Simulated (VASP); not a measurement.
# ZrAl in VASP: work function with PBE

Aim: the work function of ZrAl with PBE.

Everything below comes from runs of VASP 6.6.1. Logs are shortened: lines on timing, memory, paths and dates and some standing lists are left out, and cuts for length are marked.

## Step 1: The cell of the first run

The cell holds a slab with vacuum, 12 atoms: a = 3.379 Å, b = 5.704 Å, c = 25.658 Å, α = 90.00°, β = 90.00°, γ = 107.23°.

## Step 2: Work function, PBE (the (0 0 1) slab of ZrAl, cut from the database cell, not relaxed)

INCAR

```
ALGO = Normal
DIPOL = 0.5 0.5 0.500
EDIFF = 1E-6
ENCUT = 520
GGA = PE
IDIPOL = 3
ISIF = 2
ISMEAR = 0
LASPH = T
LCHARG = T
LDIPOL = T
LELF = T
LREAL = F
LVACPOTAV = T
LVHAR = T
LWAVE = F
NELM = 100
PREC = Accurate
SIGMA = 0.05
```

KPOINTS

```
k-points
0
Gamma
  8 8 1
```

POSCAR

```
ZrAl
1.0
    3.3786782276      0.0000000000      0.0000000000
   -1.6893391138      5.4478354898      0.0000000000
    0.0000000000      0.0000000000     25.6577636750
Zr Al
6 6
Direct
    0.1593213400      0.3186426800      0.2923091854
    0.8406786600      0.6813573200      0.3753855113
    0.1593213400      0.3186426800      0.4584618371
    0.8406786600      0.6813573200      0.5415381629
    0.1593213400      0.3186426800      0.6246144887
    0.8406786600      0.6813573200      0.7076908146
    0.4287225200      0.8574450400      0.2923091854
    0.5712774800      0.1425549600      0.3753855113
    0.4287225200      0.8574450400      0.4584618371
    0.5712774800      0.1425549600      0.5415381629
    0.4287225200      0.8574450400      0.6246144887
    0.5712774800      0.1425549600      0.7076908146
```

Potentials or basis: VASP PAW PBE potentials, release 64 (Zr_sv, Al).

Started as:

```console
cat potpaw_PBE.64/Zr_sv/POTCAR potpaw_PBE.64/Al/POTCAR > POTCAR
mpirun -np 1 vasp_std > vasp.out
```

OUTCAR:

```text
EDIFF = 1E-6
   ENCUT = 520
   GGA = PE
   ISIF = 2
   ISMEAR = 0
   LASPH = T
   LREAL = F
   NELM = 100
   PREC = Accurate

 ion  position               nearest neighbor table
   1  0.159  0.319  0.292-   8 2.88   8 2.88   7 2.94   7 3.03   7 3.03   2 3.36   2 3.36
   2  0.841  0.681  0.375-   9 2.88   9 2.88   7 2.88   7 2.88   8 2.94   8 3.03   8 3.03   3 3.36
                             3 3.36   1 3.36   1 3.36
   3  0.159  0.319  0.458-  10 2.88  10 2.88   8 2.88   8 2.88   9 2.94   9 3.03   9 3.03   4 3.36
                             4 3.36   2 3.36   2 3.36
   4  0.841  0.681  0.542-   9 2.88   9 2.88  11 2.88  11 2.88  10 2.94  10 3.03  10 3.03   3 3.36
                             3 3.36   5 3.36   5 3.36
   5  0.159  0.319  0.625-  10 2.88  10 2.88  12 2.88  12 2.88  11 2.94  11 3.03  11 3.03   4 3.36
                             4 3.36   6 3.36   6 3.36
   6  0.841  0.681  0.708-  11 2.88  11 2.88  12 2.94  12 3.03  12 3.03   5 3.36   5 3.36
   7  0.429  0.857  0.292-   8 2.64   2 2.88   2 2.88   1 2.94   1 3.03   1 3.03
   8  0.571  0.143  0.375-   9 2.64   7 2.64   3 2.88   3 2.88   1 2.88   1 2.88   2 2.94   2 3.03
                             2 3.03
   9  0.429  0.857  0.458-  10 2.64   8 2.64   4 2.88   4 2.88   2 2.88   2 2.88   3 2.94   3 3.03
                             3 3.03
  10  0.571  0.143  0.542-   9 2.64  11 2.64   3 2.88   3 2.88   5 2.88   5 2.88   4 2.94   4 3.03
                             4 3.03
  11  0.429  0.857  0.625-  10 2.64  12 2.64   4 2.88   4 2.88   6 2.88   6 2.88   5 2.94   5 3.03
                             5 3.03
  12  0.571  0.143  0.708-  11 2.64   5 2.88   5 2.88   6 2.94   6 3.03   6 3.03

  LATTYP: Found a base centered orthorhombic cell.
 ALAT       =     3.3786782276
 B/A-ratio  =     3.2248323888
 C/A-ratio  =     7.5940240374

  Lattice vectors:

 A1 = (   1.6893391138,  -5.4478354898,   0.0000000000)
 A2 = (   1.6893391138,   5.4478354898,   0.0000000000)
 A3 = (   0.0000000000,   0.0000000000,  25.6577636750)

Analysis of symmetry for initial positions (statically):
=====================================================================
 Subroutine PRICEL returns:
 Original cell was already a primitive cell.

 Routine SETGRP: Setting up the symmetry group for a
 base centered orthorhombic supercell.

 Subroutine GETGRP returns: Found  4 space group operations
 (whereof  4 operations were pure point group operations)
 out of a pool of  8 trial point group operations.

The static configuration has the point symmetry C_2h.

Analysis of symmetry for dynamics (positions and initial velocities):
=====================================================================
 Subroutine PRICEL returns:
 Original cell was already a primitive cell.

 Routine SETGRP: Setting up the symmetry group for a
 base centered orthorhombic supercell.

[... 143 lines left out ...]
  Thomas-Fermi vector in A             =   2.069665
   LORBIT       =      0    0 simple, 1 ext, 2 COOP (PROOUT), +10 PAW based schemes
   GGA     = PE    functional components
   LHFCALC =     F    Hartree Fock is set to
   AEXX    =    0.0000 exact exchange contribution
   IVDW    =     0    specifies the selected vdW correction
   LEPSILON=     F    determine dielectric tensor
   LRPA    =     F    only Hartree local field effects (RPA)
 non-spin polarized calculation
 Gauss-broadening in eV      SIGMA  =   0.05
  energy-cutoff  :      520.00
  volume of cell :      472.27
 maximum number of plane-waves:     12749
 NGX is ok and might be reduce to    28
   NGX = 13   NGY = 21   NGZ = 95

 dipolmoment           0.000000      0.000000      0.000000 electrons x Angstroem

 number of electron      90.0000000 magnetization

 dipolmoment           0.000000      0.000000     -0.000000 electrons x Angstroem

 Free energy of the ion-electron system (eV)
  ---------------------------------------------------
  ext. energy  EPLUGINS =         0.00000000
  ---------------------------------------------------
  free energy    TOTEN  =       -75.11613681 eV

  energy without entropy =      -75.10104648  energy(sigma->0) =      -75.10859165

 E-fermi :   2.3882     XC(G=0):  -6.1754

 val. band max:        2.3873293551   @ k =   0.0000   0.1250   0.0000
 cond. band min:       2.3886456918   @ k =   0.0000   0.0000   0.0000
 fundamental gap:      0.0013163367
 Fermi energy:         2.3881516418

 k-point     1 :       0.0000    0.0000    0.0000
  band No.  band energies     occupation
      1     -46.8553      2.00000
      2     -46.8553      2.00000
      3     -46.2362      2.00000
      4     -46.2354      2.00000
      5     -46.1607      2.00000
      6     -46.1347      2.00000
[... 1186 lines left out ...]
     53       3.8924      0.00000
     54       3.9262      0.00000

------------------------ aborting loop because EDIFF is reached ----------------------------------------

  FORCE on cell =-STRESS in cart. coord.  units (eV):
  Direction    XX          YY          ZZ          XY          YZ          ZX
  --------------------------------------------------------------------------------------
  -------------------------------------------------------------------------------------
  Total       -6.1202412     -3.7897375     -0.1273894      0.0000000     -0.3140278      0.0000000
  in kB      -20.7629713    -12.8567174     -0.4321697      0.0000000     -1.0653420      0.0000000
  external PRESSURE =     -11.3506195 kB  Pullay stress =       0.0000000 kB

 VOLUME and BASIS-vectors are now :
 -----------------------------------------------------------------------------
  energy-cutoff  :      520.00
  volume of cell :      472.27
      direct lattice vectors                 reciprocal lattice vectors
     3.378678228  0.000000000  0.000000000     0.295973731  0.091779570  0.000000000
    -1.689339114  5.447835490  0.000000000     0.000000000  0.183559140  0.000000000
     0.000000000  0.000000000 25.657763675     0.000000000  0.000000000  0.038974558

 POSITION                                       TOTAL-FORCE (eV/Angst)
 -----------------------------------------------------------------------------------
     -0.00000      1.73591      7.50000        -0.000000     -0.320561      0.738793
      1.68934      3.71192      9.63155        -0.000000     -0.363307     -0.080978
     -0.00000      1.73591     11.76311        -0.000000      0.173878     -0.069781
      1.68934      3.71192     13.89466         0.000000     -0.173878      0.069781
     -0.00000      1.73591     16.02621         0.000000      0.363307      0.080978
      1.68934      3.71192     18.15776         0.000000      0.320561     -0.738793
      0.00000      4.67122      7.50000         0.000000      0.490749     -0.569579
      1.68934      0.77662      9.63155         0.000000      0.083331     -0.145661
      0.00000      4.67122     11.76311        -0.000000     -0.037694     -0.068461
      1.68934      0.77662     13.89466         0.000000      0.037694      0.068461
      0.00000      4.67122     16.02621        -0.000000     -0.083331      0.145661
      1.68934      0.77662     18.15776        -0.000000     -0.490749      0.569579
 -----------------------------------------------------------------------------------
    total drift:                                0.000000     -0.000000     -0.000000

  FREE ENERGIE OF THE ION-ELECTRON SYSTEM (eV)
  ---------------------------------------------------
  free  energy   TOTEN  =       -75.1161368129 eV

  energy  without entropy=      -75.1010464811  energy(sigma->0) =      -75.10859165

 vacuum level on the upper side and lower side of the slab         6.071         6.071
```

Wall time 18 min (1 thread of Intel Xeon Platinum 8488C (Sapphire Rapids), shared host); peak memory 0.72 GiB.

What came out:

* Free energy: -75.1161 eV
* Largest force: 0.805 eV/Å
* Band gap on the k mesh: none (metal or under the smearing width)
* Work function of the upper face: 3.68 eV
* Work function of the lower face: 3.68 eV

Forces on the atoms (eV/Å):
```
Zr   0.000 -0.321  0.739
Zr   0.000 -0.363 -0.081
Zr   0.000  0.174 -0.070
Zr   0.000 -0.174  0.070
Zr   0.000  0.363  0.081
Zr   0.000  0.321 -0.739
Al   0.000  0.491 -0.570
Al   0.000  0.083 -0.146
Al   0.000 -0.038 -0.068
Al   0.000  0.038  0.068
Al   0.000 -0.083  0.146
Al   0.000 -0.491  0.570
```
